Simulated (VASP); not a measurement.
# LuPd (Pm-3m) in VASP: notebook

Runs on LuPd. Level: LDA. Tasks: single point.

All numbers are computed with VASP 6.6.1; they aren't measurements. Logs are shortened: lines on timing, memory, paths and dates and some standing lists are left out, and cuts for length are marked.

## (1) The cell of the first run

It takes space group Pm-3m (No. 221, cubic). Conventional cell: a = 3.032 Å, b = 3.032 Å, c = 3.032 Å, α = 90.00°, β = 90.00°, γ = 90.00°. Lu (site symmetry m-3m) has 8 Pd at 2.63 Å and 6 Lu at 3.03 Å within 3.5 Å. Within 3.5 Å of Pd (site symmetry m-3m) lie 8 Lu at 2.63 Å and 6 Pd at 3.03 Å.

## (2) Single point, LDA

Contents of INCAR:

```
SYSTEM = LuPd
PREC = Accurate ; ENCUT = 520
EDIFF = 1E-6 ; ISMEAR = -1
SIGMA = 0.05 ; LREAL = .False.
LASPH = .True. ; NELM = 80
ALGO = Normal ; ISIF = 2
LWAVE = .False. ; LCHARG = .False.
GGA = CA ; NBANDS = 24
```

Contents of KPOINTS:

```
regular mesh
0
Gamma
  11 11 11
  0 0 0
```

Contents of POSCAR:

```
LuPd
1.0
    3.0321921660      0.0000000000      0.0000000000
    0.0000000000      3.0321921660      0.0000000000
    0.0000000000      0.0000000000      3.0321921660
Lu Pd
1 1
Direct
    0.0000000000      0.0000000000      0.0000000000
    0.5000000000      0.5000000000      0.5000000000
```

Potentials or basis: VASP PAW PBE potentials, release 64 (Lu, Pd).

Launch:

```console
$ cat potpaw_PBE.64/Lu/POTCAR potpaw_PBE.64/Pd/POTCAR > POTCAR
$ mpirun -np 1 vasp_std > vasp.out
```

OUTCAR:

```text
SYSTEM = LuPd
   PREC = Accurate
   ENCUT = 520
   EDIFF = 1E-6
   ISMEAR = -1
   LREAL = .False.
   LASPH = .True.
   NELM = 80
   ISIF = 2
   GGA = CA

 ion  position               nearest neighbor table
   1  0.000  0.000  0.000-   2 2.63   2 2.63   2 2.63   2 2.63   2 2.63   2 2.63   2 2.63   2 2.63

   2  0.500  0.500  0.500-   1 2.63   1 2.63   1 2.63   1 2.63   1 2.63   1 2.63   1 2.63   1 2.63

  LATTYP: Found a simple cubic cell.
 ALAT       =     3.0321921660

  Lattice vectors:

 A1 = (   3.0321921660,   0.0000000000,   0.0000000000)
 A2 = (   0.0000000000,   3.0321921660,   0.0000000000)
 A3 = (   0.0000000000,   0.0000000000,   3.0321921660)

Analysis of symmetry for initial positions (statically):
=====================================================================
 Subroutine PRICEL returns:
 Original cell was already a primitive cell.

 Routine SETGRP: Setting up the symmetry group for a
 simple cubic supercell.

 Subroutine GETGRP returns: Found 48 space group operations
 (whereof 48 operations were pure point group operations)
 out of a pool of 48 trial point group operations.

The static configuration has the point symmetry O_h .

Analysis of symmetry for dynamics (positions and initial velocities):
=====================================================================
 Subroutine PRICEL returns:
 Original cell was already a primitive cell.

 Routine SETGRP: Setting up the symmetry group for a
 simple cubic supercell.

 Subroutine GETGRP returns: Found 48 space group operations
 (whereof 48 operations were pure point group operations)
 out of a pool of 48 trial point group operations.

The dynamic configuration has the point symmetry O_h .

 Subroutine INISYM returns: Found 48 space group operations
 (whereof 48 operations are pure point group operations),
 and found     1 'primitive' translations

----------------------------------------------------------------------------------------

                                     Primitive cell

  volume of cell :      27.8785

  direct lattice vectors                    reciprocal lattice vectors
     3.032192166  0.000000000  0.000000000     0.329794401  0.000000000  0.000000000
     0.000000000  3.032192166  0.000000000     0.000000000  0.329794401  0.000000000
     0.000000000  0.000000000  3.032192166     0.000000000  0.000000000  0.329794401

  length of vectors
[... 78 lines left out ...]
   LSORBIT =      F    spin-orbit coupling
   LASPH  =      T    aspherical Exc in radial PAW
   ENCUT  =  520.0 eV  38.22 Ry    6.18 a.u.   5.64  5.64  5.64*2*pi/ulx,y,z
   NELM   =     80;   NELMIN=  2; NELMDL= -5     # of ELM steps
   EDIFF  = 0.1E-05   stopping-criterion for ELM
   LREAL  =      F    real-space projection
   EDIFFG = 0.1E-04   stopping-criterion for IOM
   NSW    =      0    number of steps for IOM
   IBRION =     -1    ionic relax: 0-MD 1-quasi-New 2-CG
   NFREE  =      0    steps in history (QN), initial steepest desc. (CG)
   ISIF   =      2    stress and relaxation
   ISYM   =      2    0-nonsym 1-usesym 2-fastsym
   POTIM  = 0.5000    time-step for ionic-motion
   TEBEG  =    0.0;   TEEND  =   0.0 temperature during run
   PSTRESS=    0.0 pullay stress
   NELECT =      35.0000    total number of electrons
   NUPDOWN=      -1.0000    fix difference up-down
   EMIN   =  10.00;   EMAX   =-10.00  energy-range for DOS
   EFERMI =   0.00;   METHOD = LEGACY
   ISMEAR =    -1;   SIGMA  =   0.05  broadening in eV -4-tet -1-fermi 0-gaus
   EFERMI_NEDOS =   21; number of points for ismear=-14 and -15
   IALGO  =     38    algorithm
   IMIX   =      4    mixing-type and parameters
     AMIX     =   0.40;   BMIX     =  1.00
     AMIX_MAG =   1.60;   BMIX_MAG =  1.00
  volume/ion in A,a.u.               =      13.94        94.07
  Fermi-wavevector in a.u.,A,eV,Ry     =   1.766068  3.337385 42.436526  3.118997
  Thomas-Fermi vector in A             =   2.833724
   LORBIT       =      0    0 simple, 1 ext, 2 COOP (PROOUT), +10 PAW based schemes
   GGA     = CA    functional components
   LHFCALC =     F    Hartree Fock is set to
   AEXX    =    0.0000 exact exchange contribution
   IVDW    =     0    specifies the selected vdW correction
   LEPSILON=     F    determine dielectric tensor
   LRPA    =     F    only Hartree local field effects (RPA)
 non-spin polarized calculation
  energy-cutoff  :      520.00
  volume of cell :       27.88
 maximum number of plane-waves:       763
 NGX is ok and might be reduce to    24
   NGX = 11   NGY = 11   NGZ = 11

 number of electron      35.0000007 magnetization

 Free energy of the ion-electron system (eV)
  ---------------------------------------------------
  ext. energy  EPLUGINS =         0.00000000
  ---------------------------------------------------
  free energy    TOTEN  =       -11.86713176 eV

  energy without entropy =      -11.86285823  energy(sigma->0) =      -11.86499499

 E-fermi :   9.4636     XC(G=0): -14.6146

 val. band max:        9.3226264432   @ k =   0.4545   0.0000   0.0000
 cond. band min:       9.4992479529   @ k =   0.4545   0.3636   0.2727
 fundamental gap:      0.1766215097
 Fermi energy:         9.4635881252

 k-point     1 :       0.0000    0.0000    0.0000
  band No.  band energies     occupation
      1     -46.2353      2.00000
      2     -16.8819      2.00000
      3     -16.8819      2.00000
      4     -16.8819      2.00000
      5       0.5638      2.00000
      6       2.0853      2.00000
[... 637 lines left out ...]
     23      18.2770      0.00000
     24      23.3089      0.00000

 [... further k-points ...]

------------------------ aborting loop because EDIFF is reached ----------------------------------------

  FORCE on cell =-STRESS in cart. coord.  units (eV):
  Direction    XX          YY          ZZ          XY          YZ          ZX
  --------------------------------------------------------------------------------------
  -------------------------------------------------------------------------------------
  Total       12.3509518     12.3509518     12.3509518     -0.0000000      0.0000000     -0.0000000
  in kB      709.8079279    709.8079279    709.8079279     -0.0000000      0.0000000     -0.0000000
  external PRESSURE =     709.8079279 kB  Pullay stress =       0.0000000 kB

 VOLUME and BASIS-vectors are now :
 -----------------------------------------------------------------------------
  energy-cutoff  :      520.00
  volume of cell :       27.88
      direct lattice vectors                 reciprocal lattice vectors
     3.032192166  0.000000000  0.000000000     0.329794401  0.000000000  0.000000000
     0.000000000  3.032192166  0.000000000     0.000000000  0.329794401  0.000000000
     0.000000000  0.000000000  3.032192166     0.000000000  0.000000000  0.329794401

 POSITION                                       TOTAL-FORCE (eV/Angst)
 -----------------------------------------------------------------------------------
      0.00000      0.00000      0.00000         0.000000      0.000000      0.000000
      1.51610      1.51610      1.51610         0.000000      0.000000      0.000000
 -----------------------------------------------------------------------------------
    total drift:                                0.000000      0.000000      0.000000

  FREE ENERGIE OF THE ION-ELECTRON SYSTEM (eV)
  ---------------------------------------------------
  free  energy   TOTEN  =       -11.8671317581 eV

  energy  without entropy=      -11.8628582252  energy(sigma->0) =      -11.86499499
```

Wall time 24 s (1 thread of Intel Xeon Platinum 8259CL at 2.50GHz (Skylake/Cascade Lake), shared host); peak memory 0.17 GiB.

Results:

```
Free energy            : -11.8671 eV
Pressure               : 71.0 GPa
Band gap on the k mesh : zero (an odd number of electrons rules out a gap without spin polarisation)
```

Levels at points of the mesh, in eV from the Fermi level:
```
           k point  band 15  band 16  band 17  band 18  band 19  band 20
(0.00, 0.00, 0.00)    -4.36    -4.36    -4.36     1.71     1.71     7.65
```

Caveat: the cell stands under pressure; the PAW data sets were made with another functional, which shifts forces and pressure a little; spin-orbit coupling is left out, which moves the levels of the heavy elements.

(Part 1 of 3 ends here.)

The gap in the log of VASP goes by the Fermi energy; the results here count the filled bands.